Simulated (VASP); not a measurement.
# Sn8Ir7 (a cell with a defect) in VASP: notebook

The runs below take Sn8Ir7 (a cell with a defect) through single point, with PBE.

All numbers are computed with VASP 6.6.1; they aren't measurements. Logs are shortened: lines on timing, memory, paths and dates and some standing lists are left out, and cuts for length are marked.

### Step 1. Starting point

The cell holds a defect, 15 atoms: a = 7.991 Å, b = 7.991 Å, c = 5.578 Å, α = 90.00°, β = 90.00°, γ = 120.00°.

### Step 2. Single point, PBE

INCAR reads:

```
SYSTEM = Sn8Ir7
ALGO = Fast
EDIFF = 1E-6
ENCUT = 520
GGA = PE
ISIF = 2
ISMEAR = 1
LASPH = .True.
LCHARG = .False.
LREAL = Auto
LWAVE = .False.
NBANDS = 100
NELM = 100
PREC = Accurate
SIGMA = 0.15
```

KPOINTS reads:

```
k-points
0
Gamma
  2 2 3
  0 0 0
```

POSCAR reads:

```
Sn8Ir7
1.0
    7.9909565000     -0.0000000100      0.0000000000
   -3.9954782400      6.9203691000      0.0000000000
    0.0000000000      0.0000000000      5.5776073200
Sn Ir
8 7
Direct
    0.1666478858      0.3331843964      0.2578663067
    0.3441914813      0.1556867832      0.7446477964
    0.1438185770      0.8217899825      0.2458328314
    0.3441824998      0.6882378576      0.7451313371
    0.6780805100      0.3560341900      0.2463934661
    0.8116286958      0.1556941534      0.7444380290
    0.6780897154      0.8217898388      0.2460027968
    0.8333182933      0.6665205196      0.7543205820
    0.0034714676      0.0069314222     -0.0045498004
    0.0014299652      0.0026336746      0.5082347748
    0.0033166964      0.4961913086     -0.0044226850
    0.0015977334      0.4986345309      0.5083287219
    0.4999403512     -0.0002015781      0.3847549454
    0.4930238282      0.4962564793     -0.0043687192
    0.4971245369      0.4985609807      0.5083758747
```

Potentials or basis: VASP PAW PBE potentials, release 64 (Sn_d, Ir).

Command:

```
$ cat potpaw_PBE.64/Sn_d/POTCAR potpaw_PBE.64/Ir/POTCAR > POTCAR
$ mpirun -np 1 vasp_std > vasp.out
```

OUTCAR:

```text
SYSTEM = Sn8Ir7
   EDIFF = 1E-6
   ENCUT = 520
   GGA = PE
   ISIF = 2
   ISMEAR = 1
   LASPH = .True.
   LREAL = Auto
   NELM = 100
   PREC = Accurate

 ion  position               nearest neighbor table
   1  0.167  0.333  0.258-  15 2.68  12 2.68  10 2.68   9 2.69  11 2.69  14 2.69   6 3.66   2 3.66
                             4 3.66
   2  0.344  0.156  0.745-  10 2.72  15 2.72  14 2.75   9 2.75  13 2.95   5 3.62   3 3.63   3 3.64
                             5 3.64   1 3.66   6 3.74   4 3.74
   3  0.144  0.822  0.246-  13 2.58   9 2.66  11 2.66  12 2.68  10 2.68   8 3.48   8 3.56   2 3.63
                             4 3.63   4 3.63   2 3.64   7 3.72   5 3.72
   4  0.344  0.688  0.745-  12 2.72  15 2.72  14 2.75  11 2.75  13 2.95   7 3.63   3 3.63   3 3.63
                             7 3.64   1 3.66   2 3.74   6 3.74
   5  0.678  0.356  0.246-  13 2.58  11 2.66  14 2.66  15 2.68  12 2.68   8 3.49   8 3.56   6 3.62
                             2 3.62   2 3.64   6 3.64   3 3.72   7 3.72
   6  0.812  0.156  0.744-  10 2.72  12 2.72  11 2.75   9 2.75  13 2.95   5 3.62   7 3.62   7 3.64
                             5 3.64   1 3.66   2 3.74   4 3.74
   7  0.678  0.822  0.246-  13 2.58   9 2.66  14 2.66  15 2.68  10 2.68   8 3.48   8 3.56   6 3.62
                             4 3.63   4 3.64   6 3.64   3 3.72   5 3.72
   8  0.833  0.667  0.754-  10 2.70  12 2.70  15 2.70  14 2.71  11 2.71   9 2.71   3 3.48   7 3.48
                             5 3.49   5 3.56   7 3.56   3 3.56
   9  0.003  0.007  0.995-   7 2.66   3 2.66   1 2.69   8 2.71  10 2.72   6 2.75   2 2.75  10 2.86

  10  0.001  0.003  0.508-   3 2.68   7 2.68   1 2.68   8 2.70   9 2.72   2 2.72   6 2.72   9 2.86

  11  0.003  0.496  0.996-   5 2.66   3 2.66   1 2.69   8 2.71  12 2.72   6 2.75   4 2.75  12 2.86

  12  0.002  0.499  0.508-   3 2.68   5 2.68   1 2.68   8 2.70  11 2.72   4 2.72   6 2.72  11 2.86

  13  0.500  1.000  0.385-   5 2.58   7 2.58   3 2.58   6 2.95   2 2.95   4 2.95
  14  0.493  0.496  0.996-   5 2.66   7 2.66   1 2.69   8 2.71  15 2.72   2 2.75   4 2.75  15 2.86

  15  0.497  0.499  0.508-   7 2.68   5 2.68   1 2.68   8 2.70  14 2.72   4 2.72   2 2.72  14 2.86

  LATTYP: Found a hexagonal cell.
 ALAT       =     7.9909565000
 C/A-ratio  =     0.6979899490

  Lattice vectors:

 A1 = (   7.9909565000,  -0.0000000100,   0.0000000000)
 A2 = (  -3.9954782400,   6.9203691000,   0.0000000000)
 A3 = (   0.0000000000,   0.0000000000,   5.5776073200)

Analysis of symmetry for initial positions (statically):
=====================================================================
 Subroutine PRICEL returns:
 Original cell was already a primitive cell.

 Routine SETGRP: Setting up the symmetry group for a
 hexagonal supercell.

 Subroutine GETGRP returns: Found  1 space group operations
 (whereof  1 operations were pure point group operations)
 out of a pool of 24 trial point group operations.

The static configuration has the point symmetry C_1 .

Analysis of symmetry for dynamics (positions and initial velocities):
=====================================================================
 Subroutine PRICEL returns:
 Original cell was already a primitive cell.

 Routine SETGRP: Setting up the symmetry group for a
 hexagonal supercell.

 Subroutine GETGRP returns: Found  1 space group operations
 (whereof  1 operations were pure point group operations)
 out of a pool of 24 trial point group operations.

The dynamic configuration has the point symmetry C_1 .

 Subroutine INISYM returns: Found  1 space group operations
 (whereof  1 operations are pure point group operations),
 and found     1 'primitive' translations

----------------------------------------------------------------------------------------

                                     Primitive cell

  volume of cell :     308.4437

  direct lattice vectors                    reciprocal lattice vectors
     7.990956500 -0.000000010  0.000000000     0.125141465  0.072250481  0.000000000
    -3.995478240  6.920369100  0.000000000     0.000000000  0.144500963  0.000000000
     0.000000000  0.000000000  5.577607320     0.000000000  0.000000000  0.179288348

  length of vectors
     7.990956500  7.990954564  5.577607320     0.144500928  0.144500963  0.179288348

  position of ions in fractional coordinates (direct lattice)
     0.166647886  0.333184396  0.257866307
     0.344191481  0.155686783  0.744647796
     0.143818577  0.821789983  0.245832831
     0.344182500  0.688237858  0.745131337
     0.678080510  0.356034190  0.246393466
[... 51 lines left out ...]
 ===========================================

 Found      8 irreducible k-points:

 Following reciprocal coordinates:
            Coordinates               Weight
  0.000000  0.000000  0.000000      1.000000
  0.500000  0.000000  0.000000      1.000000
  0.000000  0.500000  0.000000      1.000000
  0.500000  0.500000  0.000000      1.000000
  0.000000  0.000000  0.333333      2.000000
  0.500000  0.000000  0.333333      2.000000
  0.000000  0.500000  0.333333      2.000000
  0.500000  0.500000  0.333333      2.000000
   k-points           NKPTS =      8   k-points in BZ     NKDIM =      8   number of bands    NBANDS=    100
   number of dos      NEDOS =    301   number of ions     NIONS =     15
   total plane-waves  NPLWV = 151200
   dimension x,y,z NGX =    60 NGY =   60 NGZ =   42
   dimension x,y,z NGXF=   120 NGYF=  120 NGZF=   84
   ions per type =               8   7
   NGX,Y,Z   is equivalent  to a cutoff of  12.48, 12.48, 12.52 a.u.
   NGXF,Y,Z  is equivalent  to a cutoff of  24.97, 24.97, 25.04 a.u.
 SYSTEM =  Sn8Ir7
   PREC   = accura    normal or accurate (medium, high low for compatibility)
   ISTART =      0    job   : 0-new  1-cont  2-samecut
   ICHARG =      2    charge: 1-file 2-atom 10-const
   ISPIN  =      1    spin polarized calculation?
   LNONCOLLINEAR =      F non collinear calculations
   LSORBIT =      F    spin-orbit coupling
   LASPH  =      T    aspherical Exc in radial PAW
   ENCUT  =  520.0 eV  38.22 Ry    6.18 a.u.  14.86 14.86 10.37*2*pi/ulx,y,z
   NELM   =    100;   NELMIN=  2; NELMDL= -5     # of ELM steps
   EDIFF  = 0.1E-05   stopping-criterion for ELM
   LREAL  =      T    real-space projection
   EDIFFG = 0.1E-04   stopping-criterion for IOM
   NSW    =      0    number of steps for IOM
   IBRION =     -1    ionic relax: 0-MD 1-quasi-New 2-CG
   NFREE  =      0    steps in history (QN), initial steepest desc. (CG)
   ISIF   =      2    stress and relaxation
   ISYM   =      2    0-nonsym 1-usesym 2-fastsym
   POTIM  = 0.5000    time-step for ionic-motion
   TEBEG  =    0.0;   TEEND  =   0.0 temperature during run
   PSTRESS=    0.0 pullay stress
   NELECT =     175.0000    total number of electrons
   NUPDOWN=      -1.0000    fix difference up-down
   EMIN   =  10.00;   EMAX   =-10.00  energy-range for DOS
   EFERMI =   0.00;   METHOD = LEGACY
   ISMEAR =     1;   SIGMA  =   0.15  broadening in eV -4-tet -1-fermi 0-gaus
   EFERMI_NEDOS =   21; number of points for ismear=-14 and -15
   IALGO  =     68    algorithm
   IMIX   =      4    mixing-type and parameters
     AMIX     =   0.40;   BMIX     =  1.00
     AMIX_MAG =   1.60;   BMIX_MAG =  1.00
  volume/ion in A,a.u.               =      20.56       138.77
  Fermi-wavevector in a.u.,A,eV,Ry     =   1.355279  2.561107 24.990942  1.836782
  Thomas-Fermi vector in A             =   2.482380
   LORBIT       =      0    0 simple, 1 ext, 2 COOP (PROOUT), +10 PAW based schemes
   GGA     = PE    functional components
   LHFCALC =     F    Hartree Fock is set to
   AEXX    =    0.0000 exact exchange contribution
   IVDW    =     0    specifies the selected vdW correction
   LEPSILON=     F    determine dielectric tensor
   LRPA    =     F    only Hartree local field effects (RPA)
 non-spin polarized calculation
 RMM-DIIS sequential band-by-band and
 Methfessel and Paxton  Order N= 1 SIGMA  =   0.15
  energy-cutoff  :      520.00
  volume of cell :      308.44
 maximum number of plane-waves:      8319
 NGX is ok and might be reduce to    60
   NGX = 29   NGY = 29   NGZ = 21

 number of electron     174.9999990 magnetization

 Free energy of the ion-electron system (eV)
  ---------------------------------------------------
  ext. energy  EPLUGINS =         0.00000000
  ---------------------------------------------------
  free energy    TOTEN  =       -94.57855309 eV

  energy without entropy =      -94.54071665  energy(sigma->0) =      -94.56594094

 E-fermi :   8.3727     XC(G=0): -11.5502

 val. band max:        8.2617390678   @ k =   0.5000   0.0000   0.0000
 cond. band min:       8.3736840416   @ k =   0.5000   0.5000   0.3333
 fundamental gap:      0.1119449739
 Fermi energy:         8.3726700916

 k-point     1 :       0.0000    0.0000    0.0000
  band No.  band energies     occupation
      1     -12.9318      2.00000
      2     -12.9283      2.00000
      3     -12.9283      2.00000
      4     -12.9213      2.00000
      5     -12.9212      2.00000
      6     -12.9057      2.00000
[... 805 lines left out ...]
     98      11.1546     -0.00000
     99      11.1629     -0.00000
 [bands above 99 left out]

------------------------ aborting loop because EDIFF is reached ----------------------------------------

  FORCE on cell =-STRESS in cart. coord.  units (eV):
  Direction    XX          YY          ZZ          XY          YZ          ZX
  --------------------------------------------------------------------------------------
  -------------------------------------------------------------------------------------
  Total        6.1327001      6.1171933      8.8163026      0.0006445     -0.0003596     -0.0070495
  in kB       31.8556411     31.7750927     45.7953213      0.0033480     -0.0018678     -0.0366180
  external PRESSURE =      36.4753517 kB  Pullay stress =       0.0000000 kB

 VOLUME and BASIS-vectors are now :
 -----------------------------------------------------------------------------
  energy-cutoff  :      520.00
  volume of cell :      308.44
      direct lattice vectors                 reciprocal lattice vectors
     7.990956500 -0.000000010  0.000000000     0.125141465  0.072250481  0.000000000
    -3.995478240  6.920369100  0.000000000     0.000000000  0.144500963  0.000000000
     0.000000000  0.000000000  5.577607320     0.000000000  0.000000000  0.179288348

 POSITION                                       TOTAL-FORCE (eV/Angst)
 -----------------------------------------------------------------------------------
      0.00045      2.30576      1.43828        -0.000314     -0.000639     -0.011091
      2.12838      1.07741      4.15335        -0.039251      0.022512     -0.263012
     -2.13420      5.68709      1.37116         0.207919      0.117842     -0.243752
      0.00051      4.76286      4.15605         0.001610     -0.045203     -0.268363
      3.99599      2.46389      1.37429         0.000886     -0.240872     -0.247845
      5.86362      1.07746      4.15218         0.038155      0.024095     -0.266720
      2.13514      5.68709      1.37211        -0.207604      0.119964     -0.244245
      3.99594      4.61257      4.20730         0.000546     -0.000842     -0.088357
      0.00005      0.04797      5.55223        -0.000208      0.043534     -0.115181
      0.00090      0.01823      2.83473        -0.000090     -0.067598     -0.164143
     -1.95602      3.43383      5.55294         0.037263     -0.020404     -0.115660
     -1.97952      3.45073      2.83526        -0.059843      0.034928     -0.165442
      0.00033      6.91897      2.14601        -0.000781     -0.001622      2.476134
      1.95695      3.43428      5.55324        -0.037733     -0.020466     -0.116144
      1.98051      3.45023      2.83552         0.059444      0.034771     -0.166179
 -----------------------------------------------------------------------------------
    total drift:                                0.003494     -0.007007      0.014379

  FREE ENERGIE OF THE ION-ELECTRON SYSTEM (eV)
  ---------------------------------------------------
  free  energy   TOTEN  =       -94.5785530866 eV

  energy  without entropy=      -94.5407166522  energy(sigma->0) =      -94.56594094
```

It took 17 min on 1 thread of Intel Xeon Platinum 8375C at 2.90GHz (Ice Lake), shared host; peak memory 0.46 GiB.

Results:

```yaml
Free_energy: -94.5786 eV
Pressure: 3.6 GPa
Largest_force: 2.476 eV/Å
Band_gap_on_the_k_mesh: none (metal or under the smearing width)
```

Forces on the atoms (eV/Å):
```
Sn   0.000 -0.001 -0.011
Sn  -0.039  0.023 -0.263
Sn   0.208  0.118 -0.244
Sn   0.002 -0.045 -0.268
Sn   0.001 -0.241 -0.248
Sn   0.038  0.024 -0.267
Sn  -0.208  0.120 -0.244
Sn   0.001 -0.001 -0.088
Ir   0.000  0.044 -0.115
Ir   0.000 -0.068 -0.164
Ir   0.037 -0.020 -0.116
Ir  -0.060  0.035 -0.165
Ir  -0.001 -0.002  2.476
Ir  -0.038 -0.020 -0.116
Ir   0.059  0.035 -0.166
```

Stress tensor (GPa, compression positive):
```
3.19 0.00 0.00
0.00 3.18 0.00
0.00 0.00 4.58
```

Levels at points of the mesh, in eV from the Fermi level:
| k point | band 84 | band 85 | band 86 | band 87 | band 88 | band 89 | band 90 | band 91 | band 92 | band 93 |
| --- | --- | --- | --- | --- | --- | --- | --- | --- | --- | --- |
| (0.00, 0.00, 0.00) | -0.50 | -0.50 | -0.48 | -0.41 | -0.41 | -0.38 | -0.33 | -0.33 | -0.24 | 1.68 |
| (0.50, 0.00, 0.00) | -0.55 | -0.53 | -0.47 | -0.42 | -0.11 | 0.09 | 0.43 | 1.15 | 1.33 | 1.49 |
| (0.00, 0.50, 0.00) | -0.55 | -0.53 | -0.47 | -0.42 | -0.11 | 0.09 | 0.43 | 1.15 | 1.34 | 1.49 |
| (0.50, 0.50, 0.00) | -0.55 | -0.53 | -0.47 | -0.42 | -0.11 | 0.09 | 0.43 | 1.15 | 1.33 | 1.49 |

Caveat: the k mesh is coarse (spacing up to 0.45 Å⁻¹), so the values aren't converged. Spin-orbit coupling is left out, which matters for the levels of Ir.

(Part 1 of 2 ends here.)
